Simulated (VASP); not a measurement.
# RhS2 (Pa-3) in VASP: electric field gradients with r2SCAN

Aim: the electric field gradients of RhS2 with r2SCAN.

All numbers are computed with VASP 6.6.1; they aren't measurements. Logs are shortened: lines on timing, memory, paths and dates and some standing lists are left out, and cuts for length are marked.

## Step 1: The cell of the first run

It takes space group Pa-3 (No. 205, cubic). The conventional cell has a = 5.570 Å, b = 5.570 Å, c = 5.570 Å, α = 90.00°, β = 90.00°, γ = 90.00°. Rh (site symmetry -3) has 6 S at 2.33 Å within 3.1 Å. Within 2.9 Å of S (site symmetry 3) lie 1 S at 2.20 Å and 3 Rh at 2.33 Å.

## Step 2: Electric field gradients, r2SCAN

POSCAR

```
RhS2
1.0
    5.5700000000      0.0000000000      0.0000000000
    0.0000000000      5.5700000000      0.0000000000
    0.0000000000      0.0000000000      5.5700000000
Rh S
4 8
Direct
    0.0000000000      0.0000000000      0.0000000000
    0.5000000000      0.0000000000      0.5000000000
    0.5000000000      0.5000000000      0.0000000000
    0.0000000000      0.5000000000      0.5000000000
    0.3859911174      0.3859911174      0.3859911174
    0.1140088826      0.6140088826      0.8859911174
    0.8859911174      0.1140088826      0.6140088826
    0.6140088826      0.8859911174      0.1140088826
    0.6140088826      0.6140088826      0.6140088826
    0.8859911174      0.3859911174      0.1140088826
    0.1140088826      0.8859911174      0.3859911174
    0.3859911174      0.1140088826      0.8859911174
```

INCAR.step1

```
ALGO = Normal
EDIFF = 1E-4
ENCUT = 520
GGA = PE
ISMEAR = -1
LASPH = True
LCHARG = False
LREAL = False
LWAVE = True
NBANDS = 66
NELM = 100
PREC = Accurate
SIGMA = 0.05
```

INCAR.step2

```
ALGO = Normal
EDIFF = 1E-8
ENCUT = 520
ISIF = 2
ISMEAR = -1
ISTART = 1
LASPH = True
LCHARG = False
LEFG = True
LMIXTAU = True
LREAL = False
LWAVE = False
METAGGA = R2SCAN
NBANDS = 66
NELM = 100
PREC = Accurate
SIGMA = 0.05
```

KPOINTS

```
k-points
0
Gamma
  6 6 6
```

Potentials or basis: VASP PAW PBE potentials, release 64 (Rh_pv, S).

Command:

```
$ cat potpaw_PBE.64/Rh_pv/POTCAR potpaw_PBE.64/S/POTCAR > POTCAR
$ cp INCAR.step1 INCAR
$ mpirun -np 1 vasp_std > vasp.out
$ cp INCAR.step2 INCAR
$ mpirun -np 1 vasp_std > vasp.out
```

OUTCAR:

```text
EDIFF = 1E-8
   ENCUT = 520
   ISIF = 2
   ISMEAR = -1
   ISTART = 1
   LASPH = True
   LREAL = False
   METAGGA = R2SCAN
   NELM = 100
   PREC = Accurate

 ion  position               nearest neighbor table
   1  0.000  0.000  0.000-   6 2.33   8 2.33  10 2.33  12 2.33  11 2.33   7 2.33
   2  0.500  0.000  0.500-   5 2.33   7 2.33   9 2.33  11 2.33   8 2.33  12 2.33
   3  0.500  0.500  0.000-   6 2.33   8 2.33  10 2.33  12 2.33   5 2.33   9 2.33
   4  0.000  0.500  0.500-   5 2.33   7 2.33   9 2.33  11 2.33  10 2.33   6 2.33
   5  0.386  0.386  0.386-   9 2.20   4 2.33   2 2.33   3 2.33
   6  0.114  0.614  0.886-  10 2.20   3 2.33   1 2.33   4 2.33
   7  0.886  0.114  0.614-  11 2.20   4 2.33   2 2.33   1 2.33
   8  0.614  0.886  0.114-  12 2.20   3 2.33   1 2.33   2 2.33
   9  0.614  0.614  0.614-   5 2.20   4 2.33   2 2.33   3 2.33
  10  0.886  0.386  0.114-   6 2.20   3 2.33   1 2.33   4 2.33
  11  0.114  0.886  0.386-   7 2.20   4 2.33   2 2.33   1 2.33
  12  0.386  0.114  0.886-   8 2.20   3 2.33   1 2.33   2 2.33

  LATTYP: Found a simple cubic cell.
 ALAT       =     5.5700000000

  Lattice vectors:

 A1 = (   5.5700000000,   0.0000000000,   0.0000000000)
 A2 = (   0.0000000000,   5.5700000000,   0.0000000000)
 A3 = (   0.0000000000,   0.0000000000,   5.5700000000)

Analysis of symmetry for initial positions (statically):
=====================================================================
 Subroutine PRICEL returns:
 Original cell was already a primitive cell.

 Routine SETGRP: Setting up the symmetry group for a
 simple cubic supercell.

 Subroutine GETGRP returns: Found 24 space group operations
 (whereof  6 operations were pure point group operations)
 out of a pool of 48 trial point group operations.

The static configuration has the point symmetry S_6 .
 The point group associated with its full space group is T_h .

Analysis of symmetry for dynamics (positions and initial velocities):
=====================================================================
 Subroutine PRICEL returns:
 Original cell was already a primitive cell.

 Routine SETGRP: Setting up the symmetry group for a
 simple cubic supercell.

 Subroutine GETGRP returns: Found 24 space group operations
 (whereof  6 operations were pure point group operations)
 out of a pool of 48 trial point group operations.

The dynamic configuration has the point symmetry S_6 .
 The point group associated with its full space group is T_h .

 Subroutine INISYM returns: Found 24 space group operations
 (whereof  6 operations are pure point group operations),
 and found     1 'primitive' translations

----------------------------------------------------------------------------------------

                                     Primitive cell

  volume of cell :     172.8087

  direct lattice vectors                    reciprocal lattice vectors
     5.570000000  0.000000000  0.000000000     0.179533214  0.000000000  0.000000000
     0.000000000  5.570000000  0.000000000     0.000000000  0.179533214  0.000000000
     0.000000000  0.000000000  5.570000000     0.000000000  0.000000000  0.179533214

  length of vectors
     5.570000000  5.570000000  5.570000000     0.179533214  0.179533214  0.179533214

  position of ions in fractional coordinates (direct lattice)
     0.000000000  0.000000000  0.000000000
     0.500000000  0.000000000  0.500000000
     0.500000000  0.500000000  0.000000000
     0.000000000  0.500000000  0.500000000
     0.385991117  0.385991117  0.385991117
     0.114008883  0.614008883  0.885991117
     0.885991117  0.114008883  0.614008883
     0.614008883  0.885991117  0.114008883
     0.614008883  0.614008883  0.614008883
     0.885991117  0.385991117  0.114008883
     0.114008883  0.885991117  0.385991117
     0.385991117  0.114008883  0.885991117

  ion indices of the primitive-cell ions
   primitive index   ion index
                 1           1
                 2           2
                 3           3
                 4           4
                 5           5
                 6           6
                 7           7
                 8           8
                 9           9
                10          10
                11          11
[... 100 lines left out ...]
   IVDW    =     0    specifies the selected vdW correction
   LEPSILON=     F    determine dielectric tensor
   LRPA    =     F    only Hartree local field effects (RPA)
 non-spin polarized calculation
  energy-cutoff  :      520.00
  volume of cell :      172.81
 maximum number of plane-waves:      4700
 NGX is ok and might be reduce to    42
   NGX = 21   NGY = 21   NGZ = 21

 number of electron     107.9999943 magnetization

 Free energy of the ion-electron system (eV)
  ---------------------------------------------------
  ext. energy  EPLUGINS =         0.00000000
  ---------------------------------------------------
  free energy    TOTEN  =      -165.71820292 eV

  energy without entropy =     -165.65397843  energy(sigma->0) =     -165.68609068

 E-fermi :  10.8841     XC(G=0): -12.8380

 val. band max:       10.8720210337   @ k =   0.1667   0.1667   0.0000
 cond. band min:      10.8958353543   @ k =   0.3333   0.1667   0.0000
 fundamental gap:      0.0238143206
 Fermi energy:        10.8840517176

 k-point     1 :       0.0000    0.0000    0.0000
  band No.  band energies     occupation
      1     -38.4783      2.00000
      2     -38.4783      2.00000
      3     -38.4783      2.00000
      4     -38.4714      2.00000
      5     -38.4714      2.00000
      6     -38.4692      2.00000
[... 1645 lines left out ...]
     65      16.5390      0.00000
     66      16.5390      0.00000

------------------------ aborting loop because EDIFF is reached ----------------------------------------

  FORCE on cell =-STRESS in cart. coord.  units (eV):
  Direction    XX          YY          ZZ          XY          YZ          ZX
  --------------------------------------------------------------------------------------
  -------------------------------------------------------------------------------------
  Total       15.5423053     15.5423053     15.5423053      0.0000000      0.0000000      0.0000000
  in kB      144.0988227    144.0988227    144.0988227      0.0000000      0.0000000      0.0000000
  external PRESSURE =     144.0988227 kB  Pullay stress =       0.0000000 kB

 VOLUME and BASIS-vectors are now :
 -----------------------------------------------------------------------------
  energy-cutoff  :      520.00
  volume of cell :      172.81
      direct lattice vectors                 reciprocal lattice vectors
     5.570000000  0.000000000  0.000000000     0.179533214  0.000000000  0.000000000
     0.000000000  5.570000000  0.000000000     0.000000000  0.179533214  0.000000000
     0.000000000  0.000000000  5.570000000     0.000000000  0.000000000  0.179533214

 POSITION                                       TOTAL-FORCE (eV/Angst)
 -----------------------------------------------------------------------------------
      0.00000      0.00000      0.00000         0.000000     -0.000000      0.000000
      2.78500      0.00000      2.78500         0.000000     -0.000000      0.000000
      2.78500      2.78500      0.00000         0.000000     -0.000000      0.000000
      0.00000      2.78500      2.78500         0.000000     -0.000000      0.000000
      2.14997      2.14997      2.14997         0.074711      0.074711      0.074711
      0.63503      3.42003      4.93497        -0.074711     -0.074711      0.074711
      4.93497      0.63503      3.42003         0.074711     -0.074711     -0.074711
      3.42003      4.93497      0.63503        -0.074711      0.074711     -0.074711
      3.42003      3.42003      3.42003        -0.074711     -0.074711     -0.074711
      4.93497      2.14997      0.63503         0.074711      0.074711     -0.074711
      0.63503      4.93497      2.14997        -0.074711      0.074711      0.074711
      2.14997      0.63503      4.93497         0.074711     -0.074711      0.074711
 -----------------------------------------------------------------------------------
    total drift:                                0.000000     -0.000000     -0.000000

  FREE ENERGIE OF THE ION-ELECTRON SYSTEM (eV)
  ---------------------------------------------------
  free  energy   TOTEN  =      -165.7182029179 eV

  energy  without entropy=     -165.6539784332  energy(sigma->0) =     -165.68609068

 Electric field gradients (V/A^2)
---------------------------------------------------------------------
 ion       V_xx      V_yy      V_zz      V_xy      V_xz      V_yz
---------------------------------------------------------------------
   1       0.000     0.000    -0.000    -0.891    -0.891    -0.891
   2       0.000     0.000    -0.000    -0.891     0.891     0.891
   3       0.000     0.000    -0.000     0.891     0.891    -0.891
   4       0.000     0.000    -0.000     0.891    -0.891     0.891
   5      -0.000     0.000     0.000    57.392    57.392    57.392
   6      -0.000     0.000     0.000    57.392   -57.392   -57.392
   7      -0.000     0.000     0.000   -57.392   -57.392    57.392
   8      -0.000     0.000     0.000   -57.392    57.392   -57.392
   9      -0.000     0.000    -0.000    57.392    57.392    57.392
  10      -0.000     0.000     0.000    57.392   -57.392   -57.392
  11      -0.000     0.000     0.000   -57.392   -57.392    57.392
  12      -0.000     0.000     0.000   -57.392    57.392   -57.392
---------------------------------------------------------------------

 Electric field gradients after diagonalization (V/A^2)
 (convention: |V_zz| > |V_xx| > |V_yy|)
----------------------------------------------------------------------
 ion       V_xx      V_yy      V_zz     asymmetry (V_yy - V_xx)/ V_zz
----------------------------------------------------------------------
   1       0.891     0.891    -1.782       0.000
   2       0.891     0.891    -1.782       0.000
   3       0.891     0.891    -1.782       0.000
   4       0.891     0.891    -1.782       0.000
   5     -57.392   -57.392   114.784       0.000
   6     -57.392   -57.392   114.784       0.000
   7     -57.392   -57.392   114.784       0.000
   8     -57.392   -57.392   114.784       0.000
   9     -57.392   -57.392   114.784       0.000
  10     -57.392   -57.392   114.784       0.000
  11     -57.392   -57.392   114.784       0.000
  12     -57.392   -57.392   114.784       0.000
----------------------------------------------------------------------

           NMR quadrupolar parameters

 Cq : quadrupolar parameter    Cq=e*Q*V_zz/h
 eta: asymmetry parameters     (V_yy - V_xx)/ V_zz
 Q  : nuclear electric quadrupole moment in mb (millibarn)
----------------------------------------------------------------------
 ion       Cq(MHz)       eta       Q (mb)
----------------------------------------------------------------------
   1      -0.004       0.000       1.000
   2      -0.004       0.000       1.000
   3      -0.004       0.000       1.000
   4      -0.004       0.000       1.000
   5       0.278       0.000       1.000
   6       0.278       0.000       1.000
   7       0.278       0.000       1.000
   8       0.278       0.000       1.000
   9       0.278       0.000       1.000
  10       0.278       0.000       1.000
  11       0.278       0.000       1.000
  12       0.278       0.000       1.000
----------------------------------------------------------------------
```

Wall time 7.4 min (1 thread of Intel Xeon 6975P-C (Granite Rapids), shared host); peak memory 0.41 GiB.

Results:

| Item | Value |
| --- | --- |
| Free energy | -165.7182 eV |
| Pressure | 14.4 GPa |
| Largest force | 0.129 eV/Å |
| Band gap on the k mesh | zero (bands 54 and 55 overlap by 0.63 eV) |
| Largest electric field gradient by atom | Rh -1.8; S +114.8 V/Å² |

Forces in eV/Å, atoms in the order of the input:
```
Rh   0.000  0.000  0.000
Rh   0.000  0.000  0.000
Rh   0.000  0.000  0.000
Rh   0.000  0.000  0.000
S    0.075  0.075  0.075
S   -0.075 -0.075  0.075
S    0.075 -0.075 -0.075
S   -0.075  0.075 -0.075
S   -0.075 -0.075 -0.075
S    0.075  0.075 -0.075
S   -0.075  0.075  0.075
S    0.075 -0.075  0.075
```

Levels at points of the mesh, in eV from the Fermi level:
```tsv
k point	band 52	band 53	band 54	band 55	band 56	band 57
(0.00, 0.00, 0.00)	-3.21	-1.13	-0.09	-0.09	-0.09	1.05
(0.50, 0.00, 0.00)	-2.76	-0.16	-0.16	0.14	0.14	0.98
(0.50, 0.50, 0.00)	-2.62	0.28	0.28	0.28	0.28	0.31
(0.50, 0.50, 0.50)	-3.60	-0.35	-0.35	-0.35	-0.35	1.14
```

Electric field gradients, principal values (V/Å²):
| atom | least | middle | greatest (by size) |
| --- | --- | --- | --- |
| 1 Rh | 0.891 | 0.891 | -1.782 |
| 2 Rh | 0.891 | 0.891 | -1.782 |
| 3 Rh | 0.891 | 0.891 | -1.782 |
| 4 Rh | 0.891 | 0.891 | -1.782 |
| 5 S | -57.392 | -57.392 | 114.784 |
| 6 S | -57.392 | -57.392 | 114.784 |
| 7 S | -57.392 | -57.392 | 114.784 |
| 8 S | -57.392 | -57.392 | 114.784 |
| 9 S | -57.392 | -57.392 | 114.784 |
| 10 S | -57.392 | -57.392 | 114.784 |
| 11 S | -57.392 | -57.392 | 114.784 |
| 12 S | -57.392 | -57.392 | 114.784 |

Caveat: the cell stands under pressure; without QUAD_EFG the Cq values of the log hold for a quadrupole moment of 1 mb, not for the nuclei; the PAW data sets were made with another functional, which shifts forces and pressure a little.

The gap in the log of VASP goes by the Fermi energy; the results here count the filled bands.